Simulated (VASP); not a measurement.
# Cu3Ge (P-6m2) in VASP: a series of runs

The runs below take Cu3Ge through single point, with r2SCAN+rVV10.

Program: VASP 6.6.1. These are calculated values, not measurements. Logs are shortened: lines on timing, memory, paths and dates and some standing lists are left out, and cuts for length are marked.

## Step 1: The cell of the first run

It takes space group P-6m2 (No. 187, hexagonal). Conventional cell: a = 2.728 Å, b = 2.728 Å, c = 8.269 Å, α = 90.00°, β = 90.00°, γ = 120.00°. Cu (site symmetry -6m2) has 12 Cu at 2.55 to 2.73 Å within 3.4 Å. Cu (site symmetry 3m) has 9 Cu at 2.55 to 2.73 Å and 3 Ge at 2.65 Å within 3.4 Å. Ge (site symmetry -6m2) has 6 Cu at 2.65 Å and 6 Ge at 2.73 Å within 3.5 Å.

## Step 2: Single point, r2SCAN+rVV10

POSCAR

```
Cu3Ge
1.0
    2.7283738300      0.0000000000      0.0000000000
   -1.3641869200      2.3628410500      0.0000000000
    0.0000000000      0.0000000000      8.2694850000
Cu Ge
3 1
Direct
    0.0000000000      0.0000000000      0.5000000000
    0.6666666700      0.3333333300      0.7423080000
    0.6666666700      0.3333333300      0.2576920000
    0.0000000000      0.0000000000      0.0000000000
```

INCAR.step1

```
SYSTEM = Cu3Ge
PREC = Accurate ; ENCUT = 660
ISMEAR = 0 ; SIGMA = 0.1
LREAL = .FALSE. ; LASPH = .TRUE.
NELM = 120 ; NBANDS = 32
GGA = PE ; ALGO = Normal
EDIFF = 1E-5 ; LWAVE = .TRUE.
LCHARG = .FALSE. ; GGA_COMPAT = .FALSE.
```

INCAR.step2

```
SYSTEM = Cu3Ge
PREC = Accurate ; ENCUT = 660
EDIFF = 1E-6 ; ISMEAR = 0
SIGMA = 0.1 ; LREAL = .FALSE.
LASPH = .TRUE. ; NELM = 120
ALGO = Normal ; ISIF = 2
LWAVE = .FALSE. ; LCHARG = .FALSE.
METAGGA = R2SCAN ; LMIXTAU = .TRUE.
LUSE_VDW = .TRUE. ; IVDW_NL = 2
BPARAM = 11.95 ; CPARAM = 0.0093
NBANDS = 32 ; ISTART = 1
GGA_COMPAT = .FALSE.
```

KPOINTS

```
regular mesh
0
G
  9 9 2
  0 0 0
```

Potentials or basis: VASP PAW PBE potentials, release 64 (Cu, Ge_d).

Launch:

```console
$ cat potpaw_PBE.64/Cu/POTCAR potpaw_PBE.64/Ge_d/POTCAR > POTCAR
$ cp INCAR.step1 INCAR
$ mpirun -np 1 vasp_std > vasp.out
$ cp INCAR.step2 INCAR
$ mpirun -np 1 vasp_std > vasp.out
```

OUTCAR:

```text
SYSTEM = Cu3Ge
   PREC = Accurate
   ENCUT = 660
   EDIFF = 1E-6
   ISMEAR = 0
   LREAL = .FALSE.
   LASPH = .TRUE.
   NELM = 120
   ISIF = 2
   METAGGA = R2SCAN
   IVDW_NL = 2
   BPARAM = 11.95
   ISTART = 1

 ion  position               nearest neighbor table
   1  0.000  0.000  0.500-   2 2.55   3 2.55   2 2.55   3 2.55   2 2.55   3 2.55
   2  0.667  0.333  0.742-   1 2.55   1 2.55   1 2.55   4 2.65   4 2.65   4 2.65
   3  0.667  0.333  0.258-   1 2.55   1 2.55   1 2.55   4 2.65   4 2.65   4 2.65
   4  0.000  0.000  0.000-   2 2.65   3 2.65   2 2.65   3 2.65   2 2.65   3 2.65

  LATTYP: Found a hexagonal cell.
 ALAT       =     2.7283738300
 C/A-ratio  =     3.0309208031

  Lattice vectors:

 A1 = (   2.7283738300,   0.0000000000,   0.0000000000)
 A2 = (  -1.3641869200,   2.3628410500,   0.0000000000)
 A3 = (   0.0000000000,   0.0000000000,   8.2694850000)

Analysis of symmetry for initial positions (statically):
=====================================================================
 Subroutine PRICEL returns:
 Original cell was already a primitive cell.

 Routine SETGRP: Setting up the symmetry group for a
 hexagonal supercell.

 Subroutine GETGRP returns: Found 12 space group operations
 (whereof 12 operations were pure point group operations)
 out of a pool of 24 trial point group operations.

The static configuration has the point symmetry D_3h.

Analysis of symmetry for dynamics (positions and initial velocities):
=====================================================================
 Subroutine PRICEL returns:
 Original cell was already a primitive cell.

 Routine SETGRP: Setting up the symmetry group for a
 hexagonal supercell.

 Subroutine GETGRP returns: Found 12 space group operations
 (whereof 12 operations were pure point group operations)
 out of a pool of 24 trial point group operations.

The dynamic configuration has the point symmetry D_3h.

 Subroutine INISYM returns: Found 12 space group operations
 (whereof 12 operations are pure point group operations),
 and found     1 'primitive' translations

----------------------------------------------------------------------------------------

                                     Primitive cell

  volume of cell :      53.3110

[... 87 lines left out ...]
   LSORBIT =      F    spin-orbit coupling
   LASPH  =      T    aspherical Exc in radial PAW
   ENCUT  =  660.0 eV  48.51 Ry    6.96 a.u.   5.72  5.72 17.32*2*pi/ulx,y,z
   NELM   =    120;   NELMIN=  2; NELMDL=  0     # of ELM steps
   EDIFF  = 0.1E-05   stopping-criterion for ELM
   LREAL  =      F    real-space projection
   EDIFFG = 0.1E-04   stopping-criterion for IOM
   NSW    =      0    number of steps for IOM
   IBRION =     -1    ionic relax: 0-MD 1-quasi-New 2-CG
   NFREE  =      0    steps in history (QN), initial steepest desc. (CG)
   ISIF   =      2    stress and relaxation
   ISYM   =      2    0-nonsym 1-usesym 2-fastsym
   POTIM  = 0.5000    time-step for ionic-motion
   TEBEG  =    0.0;   TEEND  =   0.0 temperature during run
   PSTRESS=    0.0 pullay stress
   NELECT =      47.0000    total number of electrons
   NUPDOWN=      -1.0000    fix difference up-down
   EMIN   =  10.00;   EMAX   =-10.00  energy-range for DOS
   EFERMI =   0.00;   METHOD = LEGACY
   ISMEAR =     0;   SIGMA  =   0.10  broadening in eV -4-tet -1-fermi 0-gaus
   EFERMI_NEDOS =   21; number of points for ismear=-14 and -15
   IALGO  =     38    algorithm
   IMIX   =      4    mixing-type and parameters
     AMIX     =   0.40;   BMIX     =  1.00
     AMIX_MAG =   1.60;   BMIX_MAG =  1.00
  volume/ion in A,a.u.               =      13.33        89.94
  Fermi-wavevector in a.u.,A,eV,Ry     =   1.569767  2.966429 33.527043  2.464168
  Thomas-Fermi vector in A             =   2.671600
   LORBIT       =      0    0 simple, 1 ext, 2 COOP (PROOUT), +10 PAW based schemes
   METAGGA = R2SCAN    functional components
   LHFCALC =     F    Hartree Fock is set to
   AEXX    =    0.0000 exact exchange contribution
   IVDW_NL    =     2    kernel type
   BPARAM     =11.9500
   IVDW    =     0    specifies the selected vdW correction
   LEPSILON=     F    determine dielectric tensor
   LRPA    =     F    only Hartree local field effects (RPA)
 non-spin polarized calculation
 Gauss-broadening in eV      SIGMA  =   0.10
  energy-cutoff  :      660.00
  volume of cell :       53.31
 maximum number of plane-waves:      2070
 NGX is ok and might be reduce to    24
   NGX = 11   NGY = 11   NGZ = 35

 number of electron      47.0000015 magnetization

 Free energy of the ion-electron system (eV)
  ---------------------------------------------------
  ext. energy  EPLUGINS =         0.00000000
  ---------------------------------------------------
  free energy    TOTEN  =       -44.24119822 eV

  energy without entropy =      -44.22879060  energy(sigma->0) =      -44.23499441

 E-fermi :   7.5488     XC(G=0): -13.4296

 val. band max:        7.5206262642   @ k =   0.3333  -0.0000   0.5000
 cond. band min:       7.6488033148   @ k =   0.1111   0.1111   0.0000
 fundamental gap:      0.1281770506
 Fermi energy:         7.5488333870

 k-point     1 :       0.0000    0.0000    0.0000
  band No.  band energies     occupation
      1     -18.2185      2.00000
      2     -18.2185      2.00000
      3     -18.1785      2.00000
      4     -18.0372      2.00000
      5     -18.0372      2.00000
      6      -6.6289      2.00000
[... 829 lines left out ...]
     31      14.0583      0.00000
     32      14.3485      0.00000

------------------------ aborting loop because EDIFF is reached ----------------------------------------

  FORCE on cell =-STRESS in cart. coord.  units (eV):
  Direction    XX          YY          ZZ          XY          YZ          ZX
  --------------------------------------------------------------------------------------
  -------------------------------------------------------------------------------------
  Total       -1.1782143     -1.1782143     -2.5614999      0.0000000      0.0000000      0.0000000
  in kB      -35.4093567    -35.4093568    -76.9818030      0.0000001      0.0000000      0.0000000
  external PRESSURE =     -49.2668388 kB  Pullay stress =       0.0000000 kB

 VOLUME and BASIS-vectors are now :
 -----------------------------------------------------------------------------
  energy-cutoff  :      660.00
  volume of cell :       53.31
      direct lattice vectors                 reciprocal lattice vectors
     2.728373830  0.000000000  0.000000000     0.366518689  0.211609664  0.000000000
    -1.364186920  2.362841050  0.000000000     0.000000000  0.423219327  0.000000000
     0.000000000  0.000000000  8.269485000     0.000000000  0.000000000  0.120926515

 POSITION                                       TOTAL-FORCE (eV/Angst)
 -----------------------------------------------------------------------------------
      0.00000      0.00000      4.13474        -0.000000      0.000000      0.000000
      1.36419      0.78761      6.13850         0.000000      0.000000      0.011311
      1.36419      0.78761      2.13098         0.000000      0.000000     -0.011311
      0.00000      0.00000      0.00000        -0.000000      0.000000      0.000000
 -----------------------------------------------------------------------------------
    total drift:                               -0.000004      0.000002      0.000000

  FREE ENERGIE OF THE ION-ELECTRON SYSTEM (eV)
  ---------------------------------------------------
  free  energy   TOTEN  =       -44.2411982221 eV

  energy  without entropy=      -44.2287905984  energy(sigma->0) =      -44.23499441
```

Run time: 5.8 min. Hardware: 1 thread of Oxide Virtual Turin-like, shared host; peak memory 0.34 GiB.

Results:

```yaml
Free_energy: -44.2412 eV
Pressure: -4.9 GPa
Largest_force: 0.011 eV/Å
Band_gap_on_the_k_mesh: zero (an odd number of electrons rules out a gap without spin polarisation)
```

Forces on the atoms (eV/Å):
```
Cu   0.000  0.000  0.000
Cu   0.000  0.000  0.011
Cu   0.000  0.000 -0.011
Ge   0.000  0.000  0.000
```

Levels at points of the mesh, in eV from the Fermi level:
| k point | band 21 | band 22 | band 23 | band 24 | band 25 | band 26 |
| --- | --- | --- | --- | --- | --- | --- |
| (0.00, 0.00, 0.00) | -2.42 | -2.04 | -2.04 | -2.02 | 1.48 | 10.95 |
| (0.00, 0.00, 0.50) | -2.41 | -2.41 | -2.04 | -2.04 | 4.23 | 6.12 |

Caveat: the k points lie up to 0.38 Å⁻¹ apart, too coarse for converged energies and pressures of a metal; the PAW data sets were made with another functional, which shifts forces and pressure a little.

## Step 3: Single point, r2SCAN+rVV10

This run uses another cell than the first one, of 12.75 Å³/atom.

POSCAR

```
Cu3Ge
1.0
    2.6938499646      0.0000000029      0.0000000000
   -1.3469249848      2.3329425019      0.0000000000
    0.0000000000      0.0000000000      8.1126706709
Cu Ge
3 1
Direct
    0.0000000000      0.0000000000      0.5000000000
    0.6666666667      0.3333333333      0.7427009515
    0.6666666667      0.3333333333      0.2572990485
    0.0000000000      0.0000000000      0.0000000000
```

INCAR.step1

```
SYSTEM = Cu3Ge
ALGO = Normal
EDIFF = 1E-5
ENCUT = 660
GGA = PE
GGA_COMPAT = .FALSE.
ISMEAR = 0
LASPH = .TRUE.
LCHARG = .FALSE.
LREAL = .FALSE.
LWAVE = .TRUE.
NBANDS = 32
NELM = 120
PREC = Accurate
SIGMA = 0.1
```

INCAR.step2

```
SYSTEM = Cu3Ge
ALGO = Normal
BPARAM = 11.95
CPARAM = 0.0093
EDIFF = 1E-6
ENCUT = 660
GGA_COMPAT = .FALSE.
ISIF = 2
ISMEAR = 0
ISTART = 1
IVDW_NL = 2
LASPH = .TRUE.
LCHARG = .FALSE.
LMIXTAU = .TRUE.
LREAL = .FALSE.
LUSE_VDW = .TRUE.
LWAVE = .FALSE.
METAGGA = R2SCAN
NBANDS = 32
NELM = 120
PREC = Accurate
SIGMA = 0.1
```

KPOINTS

```
k-points
0
G
  18 18 6
  0 0 0
```

Potentials or basis: VASP PAW PBE potentials, release 64 (Cu, Ge_d).

Launch:

```console
$ cat potpaw_PBE.64/Cu/POTCAR potpaw_PBE.64/Ge_d/POTCAR > POTCAR
$ cp INCAR.step1 INCAR
$ mpirun -np 1 vasp_std > vasp.out
$ cp INCAR.step2 INCAR
$ mpirun -np 1 vasp_std > vasp.out
```

Wall time 29 min (1 thread of Oxide Virtual Turin-like, shared host); peak memory 0.53 GiB.

The run converged. Its results:

- Free energy: -44.3407 eV
- Pressure: 0.2 GPa
- Largest force: 0.013 eV/Å
- Band gap on the k mesh: zero (an odd number of electrons rules out a gap without spin polarisation)

Forces on the atoms (eV/Å):
```
Cu   0.000  0.000  0.000
Cu   0.000  0.000  0.013
Cu   0.000  0.000 -0.013
Ge   0.000  0.000  0.000
```

Stress tensor (GPa, compression positive):
```
0.17 0.00 0.00
0.00 0.17 0.00
0.00 0.00 0.25
```

Levels at points of the mesh, in eV from the Fermi level:
```tsv
k point	band 20	band 21	band 22	band 23	band 24	band 25	band 26	band 27	band 28	band 29
(0.00, 0.00, 0.00)	-2.38	-2.38	-2.00	-1.96	-1.96	1.76	11.58	11.71	11.71	12.10
(0.50, 0.00, 0.00)	-1.97	-1.80	-1.75	-1.06	0.11	1.58	2.00	5.64	5.97	7.19
(0.00, 0.00, 0.50)	-2.86	-2.37	-2.37	-1.97	-1.97	4.53	6.59	11.71	11.71	16.53
(0.50, 0.00, 0.50)	-2.00	-1.88	-1.75	-1.15	0.53	1.89	2.33	4.48	5.03	6.02
```

Caveat: the PAW data sets were made with another functional, which shifts forces and pressure a little.

The gap in the log of VASP goes by the Fermi energy; the results here count the filled bands.